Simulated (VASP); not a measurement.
# LaTlPd (P-62m) in VASP: single point with r2SCAN

Aim: the single point of LaTlPd with r2SCAN.

Program: VASP 6.6.1. These are calculated values, not measurements. Logs are shortened: lines on timing, memory, paths and dates and some standing lists are left out, and cuts for length are marked.

## Step 1: The cell of the first run

The structure is hexagonal, space group P-62m (No. 189). The conventional cell has a = 7.981 Å, b = 7.981 Å, c = 4.023 Å, α = 90.00°, β = 90.00°, γ = 120.00°. La (site symmetry m2m) has 5 Pd at 3.14 to 3.26 Å and 6 Tl at 3.34 to 3.49 Å and 6 La at 4.02 to 4.19 Å within 4.2 Å. Tl (site symmetry m2m) has 4 Pd at 2.87 to 3.01 Å and 6 La at 3.34 to 3.49 Å and 2 Tl at 3.55 Å within 3.8 Å. Pd (site symmetry -62m) has 6 Tl at 2.87 Å and 3 La at 3.26 Å within 3.8 Å. Pd (site symmetry -6) has 3 Tl at 3.01 Å and 6 La at 3.14 Å and 2 Pd at 4.02 Å within 4.1 Å.

## Step 2: Single point, r2SCAN

Contents of POSCAR:

```
LaTlPd
1.0
    7.9808273614      0.0000000000      0.0000000000
   -3.9904136807      6.9115992382      0.0000000000
    0.0000000000      0.0000000000      4.0228219855
La Tl Pd
3 3 3
Direct
    0.5915169017      0.0000000000      0.5000000000
    0.4084830983      0.4084830983      0.5000000000
    0.0000000000      0.5915169017      0.5000000000
    0.2569606610      0.0000000000      0.0000000000
    0.7430393390      0.7430393390      0.0000000000
    0.0000000000      0.2569606610      0.0000000000
    0.0000000000      0.0000000000      0.5000000000
    0.3333333333      0.6666666667      0.0000000000
    0.6666666667      0.3333333333      0.0000000000
```

Contents of INCAR.step1:

```
SYSTEM = LaTlPd
ALGO = Normal
EDIFF = 1E-4
ENCUT = 520
GGA = PE
ISMEAR = -1
LASPH = .True.
LCHARG = .False.
LREAL = .False.
LWAVE = .True.
NBANDS = 61
NELM = 60
PREC = Accurate
SIGMA = 0.1
```

Contents of INCAR.step2:

```
SYSTEM = LaTlPd
ALGO = Normal
EDIFF = 1E-6
ENCUT = 520
ISIF = 2
ISMEAR = -1
ISTART = 1
LASPH = .True.
LCHARG = .False.
LMIXTAU = .True.
LREAL = .False.
LWAVE = .False.
METAGGA = R2SCAN
NBANDS = 61
NELM = 60
PREC = Accurate
SIGMA = 0.1
```

Contents of KPOINTS:

```
k-points
0
Gamma
  5 5 8
  0 0 0
```

Potentials or basis: VASP PAW PBE potentials, release 64 (La, Tl_d, Pd).

Command:

```
$ cat potpaw_PBE.64/La/POTCAR potpaw_PBE.64/Tl_d/POTCAR potpaw_PBE.64/Pd/POTCAR > POTCAR
$ cp INCAR.step1 INCAR
$ mpirun -np 1 vasp_std > vasp.out
$ cp INCAR.step2 INCAR
$ mpirun -np 1 vasp_std > vasp.out
```

OUTCAR:

```text
SYSTEM = LaTlPd
   EDIFF = 1E-6
   ENCUT = 520
   ISIF = 2
   ISMEAR = -1
   ISTART = 1
   LASPH = .True.
   LREAL = .False.
   METAGGA = R2SCAN
   NELM = 60
   PREC = Accurate

 ion  position               nearest neighbor table
   1  0.592  0.000  0.500-   9 3.14   9 3.14   8 3.14   8 3.14   7 3.26   4 3.34   4 3.34   5 3.49
                             6 3.49   5 3.49   6 3.49
   2  0.408  0.408  0.500-   9 3.14   9 3.14   8 3.14   8 3.14   7 3.26   5 3.34   5 3.34   6 3.49
                             6 3.49   4 3.49   4 3.49
   3  0.000  0.592  0.500-   8 3.14   8 3.14   9 3.14   9 3.14   7 3.26   6 3.34   6 3.34   5 3.49
                             5 3.49   4 3.49   4 3.49
   4  0.257  0.000  0.000-   7 2.87   7 2.87   8 3.01   9 3.01   1 3.34   1 3.34   3 3.49   2 3.49
                             3 3.49   2 3.49   6 3.55   5 3.55
   5  0.743  0.743  0.000-   7 2.87   7 2.87   8 3.01   9 3.01   2 3.34   2 3.34   3 3.49   3 3.49
                             1 3.49   1 3.49   4 3.55   6 3.55
   6  0.000  0.257  0.000-   7 2.87   7 2.87   9 3.01   8 3.01   3 3.34   3 3.34   2 3.49   2 3.49
                             1 3.49   1 3.49   4 3.55   5 3.55
   7  0.000  0.000  0.500-   4 2.87   4 2.87   6 2.87   5 2.87   5 2.87   6 2.87   1 3.26   2 3.26
                             3 3.26
   8  0.333  0.667  0.000-   4 3.01   6 3.01   5 3.01   3 3.14   3 3.14   1 3.14   1 3.14   2 3.14
                             2 3.14
   9  0.667  0.333  0.000-   6 3.01   4 3.01   5 3.01   1 3.14   1 3.14   3 3.14   3 3.14   2 3.14
                             2 3.14

  LATTYP: Found a hexagonal cell.
 ALAT       =     7.9808273614
 C/A-ratio  =     0.5040607701

  Lattice vectors:

 A1 = (   7.9808273614,   0.0000000000,   0.0000000000)
 A2 = (  -3.9904136807,   6.9115992382,   0.0000000000)
 A3 = (   0.0000000000,   0.0000000000,   4.0228219855)

Analysis of symmetry for initial positions (statically):
=====================================================================
 Subroutine PRICEL returns:
 Original cell was already a primitive cell.

 Routine SETGRP: Setting up the symmetry group for a
 hexagonal supercell.

 Subroutine GETGRP returns: Found 12 space group operations
 (whereof 12 operations were pure point group operations)
 out of a pool of 24 trial point group operations.

The static configuration has the point symmetry D_3h.

Analysis of symmetry for dynamics (positions and initial velocities):
=====================================================================
 Subroutine PRICEL returns:
 Original cell was already a primitive cell.

 Routine SETGRP: Setting up the symmetry group for a
 hexagonal supercell.

 Subroutine GETGRP returns: Found 12 space group operations
 (whereof 12 operations were pure point group operations)
 out of a pool of 24 trial point group operations.

The dynamic configuration has the point symmetry D_3h.

 Subroutine INISYM returns: Found 12 space group operations
 (whereof 12 operations are pure point group operations),
 and found     1 'primitive' translations

----------------------------------------------------------------------------------------

                                     Primitive cell

  volume of cell :     221.9000

  direct lattice vectors                    reciprocal lattice vectors
     7.980827361  0.000000000  0.000000000     0.125300292  0.072342157  0.000000000
    -3.990413681  6.911599238  0.000000000     0.000000000  0.144684315  0.000000000
     0.000000000  0.000000000  4.022821986     0.000000000  0.000000000  0.248581718

  length of vectors
     7.980827361  7.980827361  4.022821986     0.144684315  0.144684315  0.248581718

  position of ions in fractional coordinates (direct lattice)
     0.591516902  0.000000000  0.500000000
     0.408483098  0.408483098  0.500000000
     0.000000000  0.591516902  0.500000000
     0.256960661  0.000000000  0.000000000
     0.743039339  0.743039339  0.000000000
     0.000000000  0.256960661  0.000000000
     0.000000000  0.000000000  0.500000000
     0.333333333  0.666666667  0.000000000
     0.666666667  0.333333333  0.000000000

  ion indices of the primitive-cell ions
   primitive index   ion index
                 1           1
                 2           2
                 3           3
                 4           4
                 5           5
                 6           6
                 7           7
                 8           8
                 9           9

----------------------------------------------------------------------------------------

 KPOINTS: k-points

Automatic generation of k-mesh.
 Grid dimensions read from file:
 generate k-points for:    5    5    8

 Generating k-lattice:

  Cartesian coordinates                     Fractional coordinates (reciprocal lattice)
     0.025060058  0.014468431  0.000000000     0.200000000  0.000000000  0.000000000
     0.000000000  0.028936863  0.000000000     0.000000000  0.200000000  0.000000000
     0.000000000  0.000000000  0.031072715     0.000000000  0.000000000  0.125000000

  Length of vectors
     0.028936863  0.028936863  0.031072715

  Shift w.r.t. Gamma in fractional coordinates (k-lattice)
     0.000000000  0.000000000  0.000000000

 Subroutine IBZKPT returns following result:
 ===========================================

 Found     25 irreducible k-points:

 Following reciprocal coordinates:
            Coordinates               Weight
  0.000000  0.000000  0.000000      1.000000
  0.200000 -0.000000  0.000000      6.000000
  0.400000 -0.000000  0.000000      6.000000
  0.200000  0.200000  0.000000      6.000000
  0.400000  0.200000  0.000000      6.000000
  0.000000  0.000000  0.125000      2.000000
[... 16 lines left out ...]
  0.400000 -0.000000  0.500000      6.000000
  0.200000  0.200000  0.500000      6.000000
   k-points           NKPTS =     25   k-points in BZ     NKDIM =     25   number of bands    NBANDS=     61
   number of dos      NEDOS =    301   number of ions     NIONS =      9
   total plane-waves  NPLWV = 108000
   dimension x,y,z NGX =    60 NGY =   60 NGZ =   30
   dimension x,y,z NGXF=   120 NGYF=  120 NGZF=   60
   ions per type =               3   3   3
   NGX,Y,Z   is equivalent  to a cutoff of  12.50, 12.50, 12.40 a.u.
   NGXF,Y,Z  is equivalent  to a cutoff of  25.00, 25.00, 24.80 a.u.
 SYSTEM =  LaTlPd
   PREC   = accura    normal or accurate (medium, high low for compatibility)
   ISTART =      1    job   : 0-new  1-cont  2-samecut
   ICHARG =      0    charge: 1-file 2-atom 10-const
   ISPIN  =      1    spin polarized calculation?
   LNONCOLLINEAR =      F non collinear calculations
   LSORBIT =      F    spin-orbit coupling
   LASPH  =      T    aspherical Exc in radial PAW
   ENCUT  =  520.0 eV  38.22 Ry    6.18 a.u.  14.84 14.84  7.48*2*pi/ulx,y,z
   NELM   =     60;   NELMIN=  2; NELMDL=  0     # of ELM steps
   EDIFF  = 0.1E-05   stopping-criterion for ELM
   LREAL  =      F    real-space projection
   EDIFFG = 0.1E-04   stopping-criterion for IOM
   NSW    =      0    number of steps for IOM
   IBRION =     -1    ionic relax: 0-MD 1-quasi-New 2-CG
   NFREE  =      0    steps in history (QN), initial steepest desc. (CG)
   ISIF   =      2    stress and relaxation
   ISYM   =      2    0-nonsym 1-usesym 2-fastsym
   POTIM  = 0.5000    time-step for ionic-motion
   TEBEG  =    0.0;   TEEND  =   0.0 temperature during run
   PSTRESS=    0.0 pullay stress
   NELECT =     102.0000    total number of electrons
   NUPDOWN=      -1.0000    fix difference up-down
   EMIN   =  10.00;   EMAX   =-10.00  energy-range for DOS
   EFERMI =   0.00;   METHOD = LEGACY
   ISMEAR =    -1;   SIGMA  =   0.10  broadening in eV -4-tet -1-fermi 0-gaus
   EFERMI_NEDOS =   21; number of points for ismear=-14 and -15
   IALGO  =     38    algorithm
   IMIX   =      4    mixing-type and parameters
     AMIX     =   0.40;   BMIX     =  1.00
     AMIX_MAG =   1.60;   BMIX_MAG =  1.00
  volume/ion in A,a.u.               =      24.66       166.38
  Fermi-wavevector in a.u.,A,eV,Ry     =   1.263443  2.387562 21.718834  1.596289
  Thomas-Fermi vector in A             =   2.396800
   LORBIT       =      0    0 simple, 1 ext, 2 COOP (PROOUT), +10 PAW based schemes
   METAGGA = R2SCAN    functional components
   LHFCALC =     F    Hartree Fock is set to
   AEXX    =    0.0000 exact exchange contribution
   IVDW    =     0    specifies the selected vdW correction
   LEPSILON=     F    determine dielectric tensor
   LRPA    =     F    only Hartree local field effects (RPA)
 non-spin polarized calculation
  energy-cutoff  :      520.00
  volume of cell :      221.90
 maximum number of plane-waves:      6004
 NGX is ok and might be reduce to    60
   NGX = 29   NGY = 29   NGZ = 15

 number of electron     101.9999999 magnetization

 Free energy of the ion-electron system (eV)
  ---------------------------------------------------
  ext. energy  EPLUGINS =         0.00000000
  ---------------------------------------------------
  free energy    TOTEN  =      -324.55973428 eV

  energy without entropy =     -324.37169664  energy(sigma->0) =     -324.46571546

 E-fermi :   8.7593     XC(G=0): -11.6337

 val. band max:        8.7408445253   @ k =   0.2000  -0.0000   0.0000
 cond. band min:       8.8108581656   @ k =   0.2000   0.2000   0.2500
 fundamental gap:      0.0700136403
 Fermi energy:         8.7593206637

 k-point     1 :       0.0000    0.0000    0.0000
  band No.  band energies     occupation
      1     -25.2554      2.00000
      2     -25.2247      2.00000
      3     -25.2247      2.00000
      4      -8.8124      2.00000
      5      -8.7230      2.00000
      6      -8.7230      2.00000
[... 53 lines left out ...]
     60      10.7491      0.00000
     61      10.8017      0.00000

 k-point     2 :       0.2000   -0.0000    0.0000
  band No.  band energies     occupation
      1     -25.2527      2.00000
      2     -25.2273      2.00000
      3     -25.2249      2.00000
      4      -8.8110      2.00000
      5      -8.7260      2.00000
      6      -8.6791      2.00000
[... 1406 lines left out ...]
      5      -8.8167      2.00000
      6      -8.8033      2.00000
[... 53 lines left out ...]
     60      10.9796      0.00000
     61      10.9967      0.00000

 [... further k-points ...]

------------------------ aborting loop because EDIFF is reached ----------------------------------------

  FORCE on cell =-STRESS in cart. coord.  units (eV):
  Direction    XX          YY          ZZ          XY          YZ          ZX
  --------------------------------------------------------------------------------------
  -------------------------------------------------------------------------------------
  Total       -0.0841211     -0.0841211     -0.0655264      0.0000000      0.0000000      0.0000000
  in kB       -0.6073767     -0.6073767     -0.4731183      0.0000000      0.0000000      0.0000000
  external PRESSURE =      -0.5626239 kB  Pullay stress =       0.0000000 kB

 VOLUME and BASIS-vectors are now :
 -----------------------------------------------------------------------------
  energy-cutoff  :      520.00
  volume of cell :      221.90
      direct lattice vectors                 reciprocal lattice vectors
     7.980827361  0.000000000  0.000000000     0.125300292  0.072342157  0.000000000
    -3.990413681  6.911599238  0.000000000     0.000000000  0.144684315  0.000000000
     0.000000000  0.000000000  4.022821986     0.000000000  0.000000000  0.248581718

 POSITION                                       TOTAL-FORCE (eV/Angst)
 -----------------------------------------------------------------------------------
      4.72079      0.00000      2.01141         0.001444     -0.000000      0.000000
      1.63002      2.82327      2.01141        -0.000722     -0.001250     -0.000000
     -2.36040      4.08833      2.01141        -0.000722      0.001250      0.000000
      2.05076      0.00000      0.00000         0.016754     -0.000000      0.000000
      2.96503      5.13559      0.00000        -0.008377     -0.014509      0.000000
     -1.02538      1.77601      0.00000        -0.008377      0.014509      0.000000
      0.00000      0.00000      2.01141        -0.000000     -0.000000      0.000000
     -0.00000      4.60773      0.00000        -0.000000     -0.000000      0.000000
      3.99041      2.30387      0.00000        -0.000000      0.000000      0.000000
 -----------------------------------------------------------------------------------
    total drift:                                0.000016      0.000028     -0.000000

  FREE ENERGIE OF THE ION-ELECTRON SYSTEM (eV)
  ---------------------------------------------------
  free  energy   TOTEN  =      -324.5597342813 eV

  energy  without entropy=     -324.3716966416  energy(sigma->0) =     -324.46571546
```

Wall time 53 min (1 thread of Intel Xeon 8259CL, shared host); peak memory 0.57 GiB.

Results:

| Item | Value |
| --- | --- |
| Free energy | -324.5597 eV |
| Pressure | -0.1 GPa |
| Largest force | 0.017 eV/Å |
| Band gap on the k mesh | zero (bands 51 and 52 overlap by 1.06 eV) |

Forces in eV/Å, atoms in the order of the input:
```
La   0.001  0.000  0.000
La  -0.001 -0.001  0.000
La  -0.001  0.001  0.000
Tl   0.017  0.000  0.000
Tl  -0.008 -0.015  0.000
Tl  -0.008  0.015  0.000
Pd   0.000  0.000  0.000
Pd   0.000  0.000  0.000
Pd   0.000  0.000  0.000
```

Caveat: the PAW data sets were made with another functional, which shifts forces and pressure a little; spin-orbit coupling is left out, which moves the levels of the heavy elements.

The gap in the log of VASP goes by the Fermi energy; the results here count the filled bands.